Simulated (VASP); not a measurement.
# EuNiGe₃: spin-polarised run without U

EuNiGe₃, I4mm (no. 107), 5 atoms in the cell. LDA; PAW potentials Eu, Ge_d, Ni (PBE set).

Form of DFT+U: none; U: none; Moments started: antiparallel.

## Input

INCAR:
```
SYSTEM = EuNiGe3
ALGO = Normal
AMIX = 0.2
AMIX_MAG = 0.8
BMIX = 1E-4
BMIX_MAG = 1E-4
EDIFF = 1E-6
ENCUT = 520
GGA = CA
ISIF = 2
ISMEAR = 0
ISPIN = 2
LASPH = .True.
LCHARG = .False.
LMAXMIX = 6
LORBIT = 11
LREAL = .False.
LWAVE = .False.
MAGMOM = 8 0 0 0 -2
NELM = 200
PREC = Accurate
SIGMA = 0.05
VOSKOWN = 1
```

KPOINTS:
```
k-points
0
Gamma
  7 7 7
```

POSCAR:
```
EuNiGe3
1.0
   -2.1657615800      2.1657615800      4.9064798700
    2.1657615800     -2.1657615800      4.9064798700
    2.1657615800      2.1657615800     -4.9064798700
Eu Ge Ni
1 3 1
Direct
    0.0016329900      0.0016329900      0.0000000000
    0.5831845100      0.5831845100      0.0000000000
    0.7473729100      0.2473729100      0.5000000000
    0.2473729100      0.7473729100      0.5000000000
    0.3459376800      0.3459376800      0.0000000000
```

Commands:
```
cat potpaw_PBE.64/Eu/POTCAR potpaw_PBE.64/Ge_d/POTCAR potpaw_PBE.64/Ni/POTCAR > POTCAR
mpirun -np 4 vasp_std > vasp.out
```

## Result

- Gap (eV): 0.00
- Largest site moment (muB): 6.51

The moments started antiparallel.

Limits: The cell is the same for all forms and was relaxed for none; one set of starting moments was run, so another spin state or magnetic order may lie lower.

VASP 6.6.1 took 116 s on 4 cores (Intel Xeon 6975P-C (Granite Rapids)), a shared host.
